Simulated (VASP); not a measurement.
# Ni: energy at fixed spin moment

Ni, P6_3/mmc (no. 194), 2 atoms in the cell. PBE, fixed spin moment; PAW potentials Ni (PBE set).

The cell is changed on purpose: volume scaled by 0.97.

Volume against the source cell: 0.97.

## Input

INCAR.step1:
```
ALGO = Normal
EDIFF = 1E-7
ENCUT = 450
GGA = PE
ISIF = 2
ISMEAR = 1
ISPIN = 2
LASPH = T
LCHARG = F
LMAXMIX = 4
LORBIT = 11
LREAL = F
LWAVE = F
MAGMOM = 0 0
NELM = 200
NUPDOWN = 0.0
PREC = Accurate
SIGMA = 0.1
```

INCAR.step2, as INCAR.step1 but for:
```
- MAGMOM = 0 0
- NUPDOWN = 0.0
+ MAGMOM = 0.1625 0.1625
+ NUPDOWN = 0.32
```

INCAR.step3 to INCAR.step9 change the same tags: MAGMOM = 0.325 0.325, 0.4875 0.4875, 0.65 0.65, 0.8125 0.8125, 0.975 0.975, 1.1375 1.1375, 1.3 1.3; NUPDOWN = 0.65, 0.98, 1.3, 1.62, 1.95, 2.28, 2.6.

INCAR.step10, as INCAR.step9 but for:
```
- NUPDOWN = 2.6
```

KPOINTS:
```
k-points
0
Gamma
  19 19 10
```

POSCAR:
```
Ni
1.0
    2.4232937031      0.0000000000      0.0000000000
   -1.2116468515      2.0986339077      0.0000000000
    0.0000000000      0.0000000000      4.0316652867
Ni
2
Direct
    0.6666666667      0.3333333333      0.7500000000
    0.3333333333      0.6666666667      0.2500000000
```

Commands (each step's output is kept before the next begins):
```
cat potpaw_PBE.64/Ni/POTCAR > POTCAR
cp INCAR.step1 INCAR
mpirun -np 4 vasp_std > vasp.out
rm WAVECAR CHG
cp INCAR.step2 INCAR
mpirun -np 4 vasp_std > vasp.out
rm WAVECAR CHG
cp INCAR.step3 INCAR
mpirun -np 4 vasp_std > vasp.out
rm WAVECAR CHG
cp INCAR.step4 INCAR
mpirun -np 4 vasp_std > vasp.out
rm WAVECAR CHG
cp INCAR.step5 INCAR
mpirun -np 4 vasp_std > vasp.out
rm WAVECAR CHG
cp INCAR.step6 INCAR
mpirun -np 4 vasp_std > vasp.out
rm WAVECAR CHG
cp INCAR.step7 INCAR
mpirun -np 4 vasp_std > vasp.out
rm WAVECAR CHG
cp INCAR.step8 INCAR
mpirun -np 4 vasp_std > vasp.out
rm WAVECAR CHG
cp INCAR.step9 INCAR
mpirun -np 4 vasp_std > vasp.out
rm WAVECAR CHG
cp INCAR.step10 INCAR
mpirun -np 4 vasp_std > vasp.out
```

## Result

- Moment at the minimum, by a parabola through the lowest point and its neighbours (muB per cell): 1.20
- Energy there by the same parabola, against the smallest moment (meV/atom): -53.7
- Moment left free (muB per cell): 1.23

Energy at fixed total moment:

| Moment (muB per cell) | Energy (meV/atom) | Pressure (GPa) |
|---|---|---|
| 0.00 | 0.0 | 12.8 |
| 0.32 | -5.4 | 12.9 |
| 0.65 | -21.6 | 13.1 |
| 0.98 | -45.9 | 13.5 |
| 1.30 | -52.2 | 14.2 |
| 1.62 | -26.3 | 15.6 |
| 1.95 | 35.5 | 17.4 |
| 2.28 | 147.9 | 19.8 |
| 2.60 | 303.8 | 22.6 |

VASP 6.6.1 took 357 s on 4 cores (Intel Xeon Platinum 8375C @ 2.90GHz (Ice Lake)), a shared host.
